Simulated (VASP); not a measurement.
# ZnAg (Pm-3m) in VASP: a series of runs

ZnAg is run at these levels: r2SCAN; tasks: single point.

All numbers are computed with VASP 6.6.1; they aren't measurements. Logs are shortened: lines on timing, memory, paths and dates and some standing lists are left out, and cuts for length are marked.

## Step 1: The cell of the first run

The structure is cubic, space group Pm-3m (No. 221). Conventional cell: a = 3.077 Å, b = 3.077 Å, c = 3.077 Å, α = 90.00°, β = 90.00°, γ = 90.00°. Zn (site symmetry m-3m) has 8 Ag at 2.66 Å and 6 Zn at 3.08 Å within 3.5 Å. Within 3.5 Å of Ag (site symmetry m-3m) lie 8 Zn at 2.66 Å and 6 Ag at 3.08 Å.

## Step 2: Single point, r2SCAN

Input file POSCAR:

```
ZnAg
1.0
    3.0768020500      0.0000000000      0.0000000000
    0.0000000000      3.0768020500      0.0000000000
    0.0000000000      0.0000000000      3.0768020500
Zn Ag
1 1
Direct
    0.5000000000      0.5000000000      0.5000000000
    0.0000000000      0.0000000000      0.0000000000
```

Input file INCAR.step1:

```
ALGO = Normal ; EDIFF = 1E-4
ENCUT = 520 ; GGA = PE
ISMEAR = -1 ; LASPH = T
LCHARG = F ; LREAL = F
LWAVE = T ; NBANDS = 18
NELM = 80 ; PREC = Accurate
SIGMA = 0.1
```

Input file INCAR.step2:

```
ALGO = Normal ; EDIFF = 1E-6
ENCUT = 520 ; ISIF = 2
ISMEAR = -1 ; ISTART = 1
LASPH = T ; LCHARG = F
LMIXTAU = T ; LREAL = F
LWAVE = F ; METAGGA = R2SCAN
NBANDS = 18 ; NELM = 80
PREC = Accurate ; SIGMA = 0.1
```

Input file KPOINTS:

```
k-points
0
Gamma
  11 11 11
```

Potentials or basis: VASP PAW PBE potentials, release 64 (Zn, Ag).

On the command line:

```console
$ cat potpaw_PBE.64/Zn/POTCAR potpaw_PBE.64/Ag/POTCAR > POTCAR
$ cp INCAR.step1 INCAR
$ mpirun -np 1 vasp_std > vasp.out
$ cp INCAR.step2 INCAR
$ mpirun -np 1 vasp_std > vasp.out
```

OUTCAR:

```text
EDIFF = 1E-6
   ENCUT = 520
   ISIF = 2
   ISMEAR = -1
   ISTART = 1
   LASPH = T
   LREAL = F
   METAGGA = R2SCAN
   NELM = 80
   PREC = Accurate

 ion  position               nearest neighbor table
   1  0.500  0.500  0.500-   2 2.66   2 2.66   2 2.66   2 2.66   2 2.66   2 2.66   2 2.66   2 2.66

   2  0.000  0.000  0.000-   1 2.66   1 2.66   1 2.66   1 2.66   1 2.66   1 2.66   1 2.66   1 2.66

  LATTYP: Found a simple cubic cell.
 ALAT       =     3.0768020500

  Lattice vectors:

 A1 = (   3.0768020500,   0.0000000000,   0.0000000000)
 A2 = (   0.0000000000,   3.0768020500,   0.0000000000)
 A3 = (   0.0000000000,   0.0000000000,   3.0768020500)

Analysis of symmetry for initial positions (statically):
=====================================================================
 Subroutine PRICEL returns:
 Original cell was already a primitive cell.

 Routine SETGRP: Setting up the symmetry group for a
 simple cubic supercell.

 Subroutine GETGRP returns: Found 48 space group operations
 (whereof 48 operations were pure point group operations)
 out of a pool of 48 trial point group operations.

The static configuration has the point symmetry O_h .

Analysis of symmetry for dynamics (positions and initial velocities):
=====================================================================
 Subroutine PRICEL returns:
 Original cell was already a primitive cell.

 Routine SETGRP: Setting up the symmetry group for a
 simple cubic supercell.

 Subroutine GETGRP returns: Found 48 space group operations
 (whereof 48 operations were pure point group operations)
 out of a pool of 48 trial point group operations.

The dynamic configuration has the point symmetry O_h .

 Subroutine INISYM returns: Found 48 space group operations
 (whereof 48 operations are pure point group operations),
 and found     1 'primitive' translations

----------------------------------------------------------------------------------------

                                     Primitive cell

  volume of cell :      29.1272

  direct lattice vectors                    reciprocal lattice vectors
     3.076802050  0.000000000  0.000000000     0.325012784  0.000000000  0.000000000
     0.000000000  3.076802050  0.000000000     0.000000000  0.325012784  0.000000000
     0.000000000  0.000000000  3.076802050     0.000000000  0.000000000  0.325012784

  length of vectors
     3.076802050  3.076802050  3.076802050     0.325012784  0.325012784  0.325012784

  position of ions in fractional coordinates (direct lattice)
     0.500000000  0.500000000  0.500000000
     0.000000000  0.000000000  0.000000000

  ion indices of the primitive-cell ions
   primitive index   ion index
                 1           1
                 2           2

----------------------------------------------------------------------------------------

 KPOINTS: k-points

Automatic generation of k-mesh.
 Grid dimensions read from file:
 generate k-points for:   11   11   11

 Generating k-lattice:

  Cartesian coordinates                     Fractional coordinates (reciprocal lattice)
     0.029546617  0.000000000  0.000000000     0.090909091  0.000000000  0.000000000
     0.000000000  0.029546617  0.000000000     0.000000000  0.090909091  0.000000000
     0.000000000  0.000000000  0.029546617     0.000000000  0.000000000  0.090909091

  Length of vectors
     0.029546617  0.029546617  0.029546617

  Shift w.r.t. Gamma in fractional coordinates (k-lattice)
     0.000000000  0.000000000  0.000000000

 Subroutine IBZKPT returns following result:
 ===========================================

 Found     56 irreducible k-points:

 Following reciprocal coordinates:
            Coordinates               Weight
  0.000000  0.000000  0.000000      1.000000
  0.090909  0.000000  0.000000      6.000000
  0.181818  0.000000  0.000000      6.000000
  0.272727  0.000000  0.000000      6.000000
  0.363636  0.000000  0.000000      6.000000
  0.454545  0.000000  0.000000      6.000000
[... 16 lines left out ...]
  0.181818  0.090909  0.090909     24.000000
  0.272727  0.090909  0.090909     24.000000
 [... further k-points ...]
   k-points           NKPTS =     56   k-points in BZ     NKDIM =     56   number of bands    NBANDS=     18
   number of dos      NEDOS =    301   number of ions     NIONS =      2
   total plane-waves  NPLWV =  13824
   dimension x,y,z NGX =    24 NGY =   24 NGZ =   24
   dimension x,y,z NGXF=    48 NGYF=   48 NGZF=   48
   ions per type =               1   1
   NGX,Y,Z   is equivalent  to a cutoff of  12.97, 12.97, 12.97 a.u.
   NGXF,Y,Z  is equivalent  to a cutoff of  25.94, 25.94, 25.94 a.u.
 SYSTEM =  unknown system
   PREC   = accura    normal or accurate (medium, high low for compatibility)
   ISTART =      1    job   : 0-new  1-cont  2-samecut
   ICHARG =      0    charge: 1-file 2-atom 10-const
   ISPIN  =      1    spin polarized calculation?
   LNONCOLLINEAR =      F non collinear calculations
   LSORBIT =      F    spin-orbit coupling
   LASPH  =      T    aspherical Exc in radial PAW
   ENCUT  =  520.0 eV  38.22 Ry    6.18 a.u.   5.72  5.72  5.72*2*pi/ulx,y,z
   NELM   =     80;   NELMIN=  2; NELMDL=  0     # of ELM steps
   EDIFF  = 0.1E-05   stopping-criterion for ELM
   LREAL  =      F    real-space projection
   EDIFFG = 0.1E-04   stopping-criterion for IOM
   NSW    =      0    number of steps for IOM
   IBRION =     -1    ionic relax: 0-MD 1-quasi-New 2-CG
   NFREE  =      0    steps in history (QN), initial steepest desc. (CG)
   ISIF   =      2    stress and relaxation
   ISYM   =      2    0-nonsym 1-usesym 2-fastsym
   POTIM  = 0.5000    time-step for ionic-motion
   TEBEG  =    0.0;   TEEND  =   0.0 temperature during run
   PSTRESS=    0.0 pullay stress
   NELECT =      23.0000    total number of electrons
   NUPDOWN=      -1.0000    fix difference up-down
   EMIN   =  10.00;   EMAX   =-10.00  energy-range for DOS
   EFERMI =   0.00;   METHOD = LEGACY
   ISMEAR =    -1;   SIGMA  =   0.10  broadening in eV -4-tet -1-fermi 0-gaus
   EFERMI_NEDOS =   21; number of points for ismear=-14 and -15
   IALGO  =     38    algorithm
   IMIX   =      4    mixing-type and parameters
     AMIX     =   0.40;   BMIX     =  1.00
     AMIX_MAG =   1.60;   BMIX_MAG =  1.00
  volume/ion in A,a.u.               =      14.56        98.28
  Fermi-wavevector in a.u.,A,eV,Ry     =   1.513159  2.859456 31.152580  2.289650
  Thomas-Fermi vector in A             =   2.622987
   LORBIT       =      0    0 simple, 1 ext, 2 COOP (PROOUT), +10 PAW based schemes
   METAGGA = R2SCAN    functional components
   LHFCALC =     F    Hartree Fock is set to
   AEXX    =    0.0000 exact exchange contribution
   IVDW    =     0    specifies the selected vdW correction
   LEPSILON=     F    determine dielectric tensor
   LRPA    =     F    only Hartree local field effects (RPA)
 non-spin polarized calculation
  energy-cutoff  :      520.00
  volume of cell :       29.13
 maximum number of plane-waves:       800
 NGX is ok and might be reduce to    24
   NGX = 11   NGY = 11   NGZ = 11

 number of electron      22.9999975 magnetization

 Free energy of the ion-electron system (eV)
  ---------------------------------------------------
  ext. energy  EPLUGINS =         0.00000000
  ---------------------------------------------------
  free energy    TOTEN  =       -30.28749509 eV

  energy without entropy =      -30.27427240  energy(sigma->0) =      -30.28088375

 E-fermi :   7.1148     XC(G=0): -13.5794

 val. band max:        7.0662497656   @ k =   0.4545   0.3636   0.3636
 cond. band min:       7.1192773203   @ k =   0.4545   0.4545   0.2727
 fundamental gap:      0.0530275547
 Fermi energy:         7.1147900198

 k-point     1 :       0.0000    0.0000    0.0000
  band No.  band energies     occupation
      1      -3.3097      2.00000
      2      -1.4983      2.00000
      3      -1.4983      2.00000
      4      -0.7169      2.00000
      5      -0.7169      2.00000
      6      -0.7169      2.00000
[... 10 lines left out ...]
     17      19.2751      0.00000
     18      27.7164      0.00000

 k-point     2 :       0.0909    0.0000    0.0000
  band No.  band energies     occupation
      1      -3.1590      2.00000
      2      -1.4644      2.00000
      3      -1.4523      2.00000
      4      -0.7189      2.00000
      5      -0.7189      2.00000
      6      -0.7034      2.00000
[... 10 lines left out ...]
     17      20.5063      0.00000
     18      27.1030      0.00000

 k-point     3 :       0.1818    0.0000    0.0000
  band No.  band energies     occupation
      1      -2.7193      2.00000
      2      -1.3694      2.00000
      3      -1.3267      2.00000
      4      -0.7234      2.00000
      5      -0.7234      2.00000
      6      -0.6666      2.00000
[... 10 lines left out ...]
     17      23.3364      0.00000
     18      25.9665      0.00000

 k-point     4 :       0.2727    0.0000    0.0000
  band No.  band energies     occupation
      1      -2.0418      2.00000
      2      -1.2337      2.00000
      3      -1.1451      2.00000
      4      -0.7265      2.00000
      5      -0.7265      2.00000
      6      -0.6169      2.00000
[... 10 lines left out ...]
     17      24.4016      0.00000
     18      24.4016      0.00000

 k-point     5 :       0.3636    0.0000    0.0000
  band No.  band energies     occupation
      1      -1.3462      2.00000
      2      -1.0939      2.00000
      3      -0.8314      2.00000
      4      -0.7262      2.00000
      5      -0.7262      2.00000
      6      -0.5696      2.00000
[... 10 lines left out ...]
     17      22.2866      0.00000
     18      22.2866      0.00000

 k-point     6 :       0.4545    0.0000    0.0000
  band No.  band energies     occupation
      1      -1.1010      2.00000
      2      -1.0014      2.00000
      3      -0.7242      2.00000
      4      -0.7242      2.00000
      5      -0.5407      2.00000
      6      -0.2419      2.00000
[... 10 lines left out ...]
     17      20.2927      0.00000
     18      20.2927      0.00000

 k-point     7 :       0.0909    0.0909    0.0000
  band No.  band energies     occupation
      1      -3.0114      2.00000
      2      -1.4278      2.00000
      3      -1.4120      2.00000
      4      -0.7435      2.00000
      5      -0.7209      2.00000
      6      -0.6726      2.00000
[... 10 lines left out ...]
     17      20.8063      0.00000
     18      26.0497      0.00000

 k-point     8 :       0.1818    0.0909    0.0000
  band No.  band energies     occupation
      1      -2.5835      2.00000
      2      -1.3387      2.00000
      3      -1.2893      2.00000
      4      -0.7643      2.00000
      5      -0.7224      2.00000
      6      -0.6351      2.00000
[... 10 lines left out ...]
     17      23.4259      0.00000
     18      24.2396      0.00000
[... 229 lines left out ...]
     17      22.3335      0.00000
     18      23.1689      0.00000

 k-point    20 :       0.4545    0.3636    0.0000
  band No.  band energies     occupation
      1      -1.4984      2.00000
      2      -1.4093      2.00000
      3      -1.0326      2.00000
      4      -0.9873      2.00000
      5      -0.4642      2.00000
      6       0.3443      2.00000
[... 10 lines left out ...]
     17      21.8746      0.00000
     18      22.9499      0.00000

 k-point    21 :       0.4545    0.4545    0.0000
  band No.  band energies     occupation
      1      -1.5790      2.00000
      2      -1.4855      2.00000
      3      -1.0774      2.00000
      4      -1.0622      2.00000
      5      -0.3753      2.00000
      6       0.3393      2.00000
[... 10 lines left out ...]
     17      21.5693      0.00000
     18      24.0869      0.00000

 k-point    22 :       0.0909    0.0909    0.0909
  band No.  band energies     occupation
      1      -2.8664      2.00000
      2      -1.3827      2.00000
      3      -1.3827      2.00000
      4      -0.7472      2.00000
      5      -0.7472      2.00000
      6      -0.6447      2.00000
[... 10 lines left out ...]
     17      21.1178      0.00000
     18      25.9211      0.00000

 k-point    23 :       0.1818    0.0909    0.0909
  band No.  band energies     occupation
      1      -2.4491      2.00000
      2      -1.3013      2.00000
      3      -1.2605      2.00000
      4      -0.7731      2.00000
      5      -0.7564      2.00000
      6      -0.6109      2.00000
[... 10 lines left out ...]
     17      23.5340      0.00000
     18      24.1905      0.00000

 k-point    24 :       0.2727    0.0909    0.0909
  band No.  band energies     occupation
      1      -1.8358      2.00000
      2      -1.1862      2.00000
      3      -1.0914      2.00000
      4      -0.7673      2.00000
      5      -0.7561      2.00000
      6      -0.5895      2.00000
[... 10 lines left out ...]
     17      22.2226      0.00000
     18      22.7054      0.00000

 [... further k-points ...]

------------------------ aborting loop because EDIFF is reached ----------------------------------------

  FORCE on cell =-STRESS in cart. coord.  units (eV):
  Direction    XX          YY          ZZ          XY          YZ          ZX
  --------------------------------------------------------------------------------------
  -------------------------------------------------------------------------------------
  Total        1.4893754      1.4893754      1.4893754      0.0000000     -0.0000000      0.0000000
  in kB       81.9249303     81.9249303     81.9249303      0.0000000     -0.0000000      0.0000000
  external PRESSURE =      81.9249303 kB  Pullay stress =       0.0000000 kB

 VOLUME and BASIS-vectors are now :
 -----------------------------------------------------------------------------
  energy-cutoff  :      520.00
  volume of cell :       29.13
      direct lattice vectors                 reciprocal lattice vectors
     3.076802050  0.000000000  0.000000000     0.325012784  0.000000000  0.000000000
     0.000000000  3.076802050  0.000000000     0.000000000  0.325012784  0.000000000
     0.000000000  0.000000000  3.076802050     0.000000000  0.000000000  0.325012784

 POSITION                                       TOTAL-FORCE (eV/Angst)
 -----------------------------------------------------------------------------------
      1.53840      1.53840      1.53840         0.000000      0.000000      0.000000
      0.00000      0.00000      0.00000         0.000000      0.000000      0.000000
 -----------------------------------------------------------------------------------
    total drift:                                0.000000      0.000000     -0.000000

  FREE ENERGIE OF THE ION-ELECTRON SYSTEM (eV)
  ---------------------------------------------------
  free  energy   TOTEN  =       -30.2874950882 eV

  energy  without entropy=      -30.2742724025  energy(sigma->0) =      -30.28088375
```

Wall time 99 s (1 thread of Intel Xeon 8259CL, shared host); peak memory 0.16 GiB.

What came out:

```
Free energy            : -30.2875 eV
Pressure               : 8.2 GPa
Band gap on the k mesh : zero (an odd number of electrons rules out a gap without spin polarisation)
```

Caveat: the cell stands under pressure; the PAW data sets were made with another functional, which shifts forces and pressure a little.

[end of part 1 of 2]

The gap in the log of VASP goes by the Fermi energy; the results here count the filled bands.